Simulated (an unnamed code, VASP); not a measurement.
## HfS2: VASP beside the unnamed code

Wanted: the spread between two codes on one cell, functional and k mesh. The cell is taken from a series of runs on this material, whose earlier steps may have relaxed, scaled, displaced or heated it; both programs get it as it stands.

Method: plane waves, with VASP 6.6.1 beside it; PBEsol with D3(BJ), in the unnamed code.

## Step 1: Starting point

The structure is trigonal, space group P-3m1 (No. 164). Conventional cell: a = 3.532 Å, b = 3.532 Å, c = 5.514 Å, α = 90.00°, β = 90.00°, γ = 120.00°. S has 3 Hf at 2.51 Å nearest. Nearest to Hf lie 6 S at 2.51 Å. Farther neighbours and most contacts between anions are not listed.

Structure file:

```cif
data_structure
_symmetry_space_group_name_H-M 'P 1'
_symmetry_Int_Tables_number 1
_cell_length_a 3.5320
_cell_length_b 3.5320
_cell_length_c 5.5136
_cell_angle_alpha 90.000
_cell_angle_beta 90.000
_cell_angle_gamma 120.000
_cell_volume 59.57
loop_
_atom_site_label
_atom_site_type_symbol
_atom_site_fract_x
_atom_site_fract_y
_atom_site_fract_z
_atom_site_occupancy
S1 S 0.66667 0.33333 0.73446 1
S2 S 0.33333 0.66667 0.26554 1
Hf3 Hf 0.00000 0.00000 0.00000 1
```

## Step 2: VASP: zone-centre phonons, PBEsol with D3(BJ)

Second derivatives magnify differences that forces hide, and they need a tight electronic threshold.

Lines of VASP's logs that name or quote its potential files are left out.

The input, INCAR:

```
SYSTEM = HfS2
PREC = Accurate
ENCUT = 500
EDIFF = 1E-08
NELM = 120
ISMEAR = 0
SIGMA = 0.01
LREAL = .FALSE.
ALGO = Normal
GGA = PS
IVDW = 12
NBANDS = 17
LASPH = .TRUE.
LORBIT = 11
LWAVE = .FALSE.
LCHARG = .FALSE.
ISIF = 2
IBRION = 6
NFREE = 2
POTIM = 0.015
NSW = 1
GGA_COMPAT = .FALSE.
EFERMI = MIDGAP
KPAR = 2
```

The input, POSCAR:

```
HfS2
1.0
    3.5319581620      0.0000000000      0.0000000000
   -1.7659790810      3.0587654934      0.0000000000
    0.0000000000      0.0000000000      5.5135825166
S Hf
2 1
Direct
    0.6666666667      0.3333333333      0.7344574435
    0.3333333333      0.6666666667      0.2655425565
    0.0000000000      0.0000000000      0.0000000000
```

The input, KPOINTS:

```
Automatic mesh
0
Gamma
15 15 8
0 0 0
```

Potentials, in the order of the species: S and Hf_pv (PBE family, release 64).

The run is started by

```sh
mpirun -np 2 vasp_std
```

Numbers of over 12 decimals in the logs are rounded to 6 here.

The program printed:

```text
[banner, memory and clock lines left out]
running    2 mpi-ranks, on    1 nodes
 distrk:  each k-point on    1 cores,    2 groups
 distr:  one band on    1 cores,    1 groups

 POSCAR found type information on POSCAR S Hf
 POSCAR found :  2 types and       3 ions
|                                                                             |
|               ----> ADVICE to this user running VASP <----                  |
|                                                                             |
|     You enforced a specific xc type in the INCAR file but a different       |
|     [... a line on the potential file left out ...]
|     I HOPE YOU KNOW WHAT YOU ARE DOING!                                     |
|                                                                             |

 LDA part: xc-table for (Slater+PW92), standard interpolation
 POSCAR, INCAR and KPOINTS ok, starting setup
 FFT: planning ... GRIDC
 FFT: planning ... GRID_SOFT
 FFT: planning ... GRID
 WAVECAR not read
 entering main loop
       N       E                     dE             d eps       ncg     rms          rms(c)
DAV:   1     0.862020123569E+02    0.86202E+02   -0.10933E+04  6536   0.113E+03
DAV:   2    -0.207763707409E+02   -0.10698E+03   -0.10429E+03  8673   0.240E+02
DAV:   3    -0.254492180209E+02   -0.46728E+01   -0.46597E+01  8703   0.441E+01
DAV:   4    -0.254986256050E+02   -0.49408E-01   -0.49388E-01  9065   0.529E+00
DAV:   5    -0.254995060388E+02   -0.88043E-03   -0.88029E-03  9139   0.654E-01    0.551E+01
DAV:   6    -0.241217829493E+02    0.13777E+01   -0.38256E+00  7694   0.955E+00    0.392E+01
DAV:   7    -0.240652728082E+02    0.56510E-01   -0.15669E+00  8765   0.733E+00    0.319E+00
DAV:   8    -0.240083171792E+02    0.56956E-01   -0.23979E-01  7731   0.297E+00    0.197E+00
DAV:   9    -0.240045219757E+02    0.37952E-02   -0.33221E-02  8598   0.106E+00    0.580E-01
DAV:  10    -0.240046586037E+02   -0.13663E-03   -0.26712E-03  8084   0.291E-01    0.300E-01
DAV:  11    -0.240047057102E+02   -0.47107E-04   -0.32368E-04  8676   0.111E-01    0.328E-01
DAV:  12    -0.240046683989E+02    0.37311E-04   -0.12822E-04  7648   0.642E-02    0.366E-02
DAV:  13    -0.240046690826E+02   -0.68369E-06   -0.83517E-06  8936   0.180E-02    0.342E-03
DAV:  14    -0.240046690639E+02    0.18739E-07   -0.26761E-07  8651   0.335E-03    0.135E-03
DAV:  15    -0.240046690574E+02    0.64904E-08   -0.31136E-08  8713   0.113E-03
   1 F= -.25036812E+02 E0= -.25036812E+02  d E =-.382896-161
[... from here on, the cycles between the ionic steps are left out ...]
   2 F= -.25036216E+02 E0= -.25036216E+02  d E =-.248572-154
   3 F= -.25036216E+02 E0= -.25036216E+02  d E =-.249304-154
   4 F= -.25036343E+02 E0= -.25036343E+02  d E =0.000000E+00
   5 F= -.25034697E+02 E0= -.25034697E+02  d E =-.241685-140
   6 F= -.25036295E+02 E0= -.25036295E+02  d E =-.342910-163
   7 F= -.25036295E+02 E0= -.25036295E+02  d E =-.342275-163
   8 F= -.25034848E+02 E0= -.25034848E+02  d E =-.454255-163
 Finite differences progress:
  Degree of freedom:   4/  4
  Displacement:        1/  2
  Total:               7/  8
 bond charge predicted
       N       E                     dE             d eps       ncg     rms          rms(c)
DAV:   1    -0.239901360182E+02    0.12570E-01   -0.26554E+00  6532   0.126E+01    0.104E+00
DAV:   2    -0.240029667209E+02   -0.12831E-01   -0.14819E-01  8101   0.267E+00    0.435E-01
DAV:   3    -0.240028444727E+02    0.12225E-03   -0.19685E-03  8666   0.374E-01    0.246E-01
DAV:   4    -0.240027242801E+02    0.12019E-03   -0.35932E-04  9138   0.109E-01    0.126E-01
DAV:   5    -0.240027059926E+02    0.18287E-04   -0.72345E-05  8293   0.615E-02    0.576E-02
DAV:   6    -0.240027060877E+02   -0.95127E-07   -0.74128E-06  8642   0.181E-02    0.311E-02
DAV:   7    -0.240027065060E+02   -0.41827E-06   -0.75268E-06  7164   0.138E-02    0.212E-02
DAV:   8    -0.240027060465E+02    0.45950E-06   -0.17796E-06  7045   0.730E-03    0.531E-03
DAV:   9    -0.240027060673E+02   -0.20746E-07   -0.19248E-07  8657   0.245E-03    0.277E-03
DAV:  10    -0.240027060672E+02    0.72305E-10   -0.40471E-09  4036   0.492E-04
   9 F= -.25034848E+02 E0= -.25034848E+02  d E =-.456402-163
 Finite differences progress:
  Degree of freedom:   4/  4
  Displacement:        2/  2
  Total:               8/  8
```

From OUTCAR (step 2):

```text
ion  position               nearest neighbor table
   1  0.667  0.333  0.734-   3 2.51   3 2.51   3 2.51
   2  0.333  0.667  0.266-   3 2.51   3 2.51   3 2.51
   3  0.000  0.000  0.000-   1 2.51   2 2.51   1 2.51   2 2.51   1 2.51   2 2.51

  LATTYP: Found a hexagonal cell.
 ALAT       =     3.5319581620
 C/A-ratio  =     1.5610554440

 Subroutine GETGRP returns: Found 12 space group operations
 (whereof 12 operations were pure point group operations)

The static configuration has the point symmetry D_3d.

 Found    192 irreducible k-points:

   k-points           NKPTS =    192   k-points in BZ     NKDIM =    192   number of bands    NBANDS=     17

   dimension x,y,z NGX =    28 NGY =   28 NGZ =   40
   dimension x,y,z NGXF=    56 NGYF=   56 NGZF=   80

   ENCUT  =  500.0 eV  36.75 Ry    6.06 a.u.   6.44  6.44 10.05*2*pi/ulx,y,z

   NELECT =      22.0000    total number of electrons

 k-points in reciprocal lattice and weights: Automatic mesh
   0.00000000  0.00000000  0.00000000       0.001
   0.06666667  0.00000000  0.00000000       0.003
   0.13333333  0.00000000  0.00000000       0.003
   0.20000000  0.00000000  0.00000000       0.003
   0.26666667  0.00000000  0.00000000       0.003
   0.33333333  0.00000000  0.00000000       0.003
   0.40000000 -0.00000000  0.00000000       0.003
   0.46666667 -0.00000000  0.00000000       0.003
   0.06666667  0.06666667  0.00000000       0.003
[...]
0.33333333  0.26666667  0.50000000       0.007
   0.33333333  0.33333333  0.50000000       0.001

 Edisp (eV)   -1.03214

 average (electrostatic) potential at core
       1 -86.2957       2 -86.2267       3 -37.5328

 E-fermi :   4.9584

 k-point     1 :       0.0000    0.0000    0.0000
  band No.  band energies     occupation
    ...
      7       1.5531      2.00000
      8       1.5531      2.00000
      9       4.4333      2.00000
     10       4.4333      2.00000
     11       4.7672      2.00000
     12       6.3612      0.00000
     13       6.3612      0.00000
     14       6.7896      0.00000
     15       9.5639      0.00000
     16       9.5639      0.00000
    ...

 k-point     2 :       0.0667    0.0000    0.0000
  band No.  band energies     occupation
    ...
      7       1.4875      2.00000
      8       1.5830      2.00000
      9       4.0226      2.00000
     10       4.2658      2.00000
     11       4.7243      2.00000
     12       6.3786      0.00000
     13       6.5435      0.00000
     14       6.8754      0.00000
     15       9.3483      0.00000
     16       9.5761      0.00000
    ...

 k-point     3 :       0.1333    0.0000    0.0000
  band No.  band energies     occupation
    ...
      7       1.3312      2.00000
      8       1.6637      2.00000
      9       3.1393      2.00000
     10       3.9087      2.00000
     11       4.5403      2.00000
     12       6.2395      0.00000
     13       6.9333      0.00000
     14       7.1413      0.00000
     15       9.3993      0.00000
     16       9.6566      0.00000
    ...

 Edisp (eV)   -1.03214

  Total       0.18536     0.18536     0.19864     0.00000     0.00000    -0.00000
  in kB       4.98567     4.98567     5.34303     0.00000     0.00000    -0.00000
  external pressure =        5.10 kB  Pullay stress =        0.00 kB

  energy-cutoff  :      500.00
  volume of cell :       59.57
      direct lattice vectors                 reciprocal lattice vectors
     3.531958162  0.000000000  0.000000000     0.283129062  0.163464640  0.000000000
    -1.765979081  3.058765493  0.000000000     0.000000000  0.326929280  0.000000000
     0.000000000  0.000000000  5.513582517     0.000000000  0.000000000  0.181370279

 POSITION                                       TOTAL-FORCE (eV/Angst)
 -----------------------------------------------------------------------------------
      1.76598      1.01959      4.04949         0.000000     -0.000000     -0.075996
     -0.00000      2.03918      1.46409         0.000000      0.000000     -0.184608
      0.00000      0.00000     -0.01500        -0.000000     -0.000000      0.260604
 -----------------------------------------------------------------------------------
    total drift:                                0.000000      0.000000      0.000081

  FREE ENERGIE OF THE ION-ELECTRON SYSTEM (eV)
  ---------------------------------------------------
  free  energy   TOTEN  =       -25.0348478542 eV

  energy  without entropy=      -25.0348478542  energy(sigma->0) =      -25.03484785

 Eigenvectors and eigenvalues of the dynamical matrix
 ----------------------------------------------------

   1 f  =   10.401133 THz    65.352249 2PiTHz  346.944467 cm-1    43.015612 meV
             X         Y         Z           dx          dy          dz
      1.765979  1.019588  4.049492     0.000000    0.000000   -0.707107
     -0.000000  2.039177  1.464091    -0.000000    0.000000    0.707107
      0.000000  0.000000  0.000000     0.000000   -0.000000   -0.000000

   2 f  =    9.484729 THz    59.594308 2PiTHz  316.376495 cm-1    39.225668 meV
             X         Y         Z           dx          dy          dz
      1.765979  1.019588  4.049492     0.000000   -0.000000    0.606458
     -0.000000  2.039177  1.464091     0.000000   -0.000000    0.606458
      0.000000  0.000000  0.000000     0.000000    0.000000   -0.514216

   3 f  =    7.951969 THz    49.963693 2PiTHz  265.249125 cm-1    32.886685 meV
             X         Y         Z           dx          dy          dz
      1.765979  1.019588  4.049492     0.000001   -0.707107   -0.000000
     -0.000000  2.039177  1.464091    -0.000001    0.707107    0.000000
      0.000000  0.000000  0.000000     0.000000    0.000000    0.000000

   4 f  =    7.951969 THz    49.963693 2PiTHz  265.249125 cm-1    32.886685 meV
             X         Y         Z           dx          dy          dz
      1.765979  1.019588  4.049492    -0.707107   -0.000001   -0.000000
     -0.000000  2.039177  1.464091     0.707107    0.000001    0.000000
      0.000000  0.000000  0.000000     0.000000   -0.000000    0.000000

   5 f  =    4.857791 THz    30.522398 2PiTHz  162.038451 cm-1    20.090198 meV
             X         Y         Z           dx          dy          dz
      1.765979  1.019588  4.049492     0.000000   -0.606184    0.000000
     -0.000000  2.039177  1.464091     0.000000   -0.606184    0.000000
      0.000000  0.000000  0.000000     0.000000    0.514861    0.000000

   6 f  =    4.857791 THz    30.522398 2PiTHz  162.038451 cm-1    20.090198 meV
             X         Y         Z           dx          dy          dz
      1.765979  1.019588  4.049492     0.606184    0.000000   -0.000000
     -0.000000  2.039177  1.464091     0.606184    0.000000    0.000000
      0.000000  0.000000  0.000000    -0.514861    0.000000   -0.000000

   7 f/i=    0.000960 THz     0.006035 2PiTHz    0.032038 cm-1     0.003972 meV
             X         Y         Z           dx          dy          dz
      1.765979  1.019588  4.049492    -0.000000    0.000000    0.363606
     -0.000000  2.039177  1.464091    -0.000000    0.000000    0.363606
      0.000000  0.000000  0.000000    -0.000000    0.000000    0.857661

   8 f/i=    0.004143 THz     0.026033 2PiTHz    0.138205 cm-1     0.017135 meV
             X         Y         Z           dx          dy          dz
      1.765979  1.019588  4.049492     0.362606   -0.032522    0.000000
     -0.000000  2.039177  1.464091     0.362606   -0.032522    0.000000
      0.000000  0.000000  0.000000     0.853846   -0.076582    0.000000

   9 f/i=    0.004143 THz     0.026033 2PiTHz    0.138205 cm-1     0.017135 meV
             X         Y         Z           dx          dy          dz
      1.765979  1.019588  4.049492    -0.032522   -0.362606    0.000000
     -0.000000  2.039177  1.464091    -0.032522   -0.362606    0.000000
      0.000000  0.000000  0.000000    -0.076582   -0.853846    0.000000

 ELASTIC MODULI CONTR FROM IONIC RELAXATION (kBar)
 Direction    XX          YY          ZZ          XY          YZ          ZX
 --------------------------------------------------------------------------------
 XX        -546.3491   -322.3026   -659.7412      0.0000    302.3412     -0.0000
 YY        -322.3026   -546.3491   -659.7412      0.0000   -302.3412     -0.0000
 ZZ        -659.7412   -659.7412  -1002.1472      0.0000     -0.0000     -0.0000
 XY           0.0000      0.0000      0.0000   -112.0233      0.0000    302.3411
 YZ         302.3412   -302.3412     -0.0000      0.0000   -815.9931     -0.0000
 ZX          -0.0000     -0.0000     -0.0000    302.3411     -0.0000   -815.9925
 --------------------------------------------------------------------------------

 total charge
# of ion       s       p       d       tot
------------------------------------------
    1        1.340   2.412   0.000   3.753
    2        1.340   2.412   0.000   3.753
    3        0.320   6.578   1.538   8.436
--------------------------------------------------
tot          3.001  11.403   1.538  15.941

[... 3 further parts left out ...]
```

CONTCAR:

```
HfS2
   1.00000000000000
     3.5319581620000000    0.0000000000000000    0.0000000000000000
    -1.7659790810000000    3.0587654934000001    0.0000000000000000
     0.0000000000000000    0.0000000000000000    5.5135825165999996
  S               Hf
     2     1
Direct
     0.6666666667000030    0.3333333332999970    0.7344574434999984
     0.3333333332999970    0.6666666667000030    0.2655425565000016
     0.0000000000000000    0.0000000000000000   -0.0027205541868357
```

The last energy, forces, stress and levels in OUTCAR belong to the last displaced cell, not to the cell of POSCAR.

Levels, forces or a CONTCAR printed for this step are those of its last displaced cell, not of the structure at rest.

(Part 1 of 2 ends here.)

[Lines on the potential files, build, host, timing and source positions are cut from VASP's logs without a mark.]

[Logs are printed without paths, hosts, clocks, repeated set-up lines and the standing remarks that a program may print on its own settings, such as how far it seeks lower states.]

[Hosts, paths, dates, database ids (printed as entryN), source tags and the programs' standing remarks are cut or masked in the printed files.]

[VASP runs that did not converge can be left out without a line of their own.]
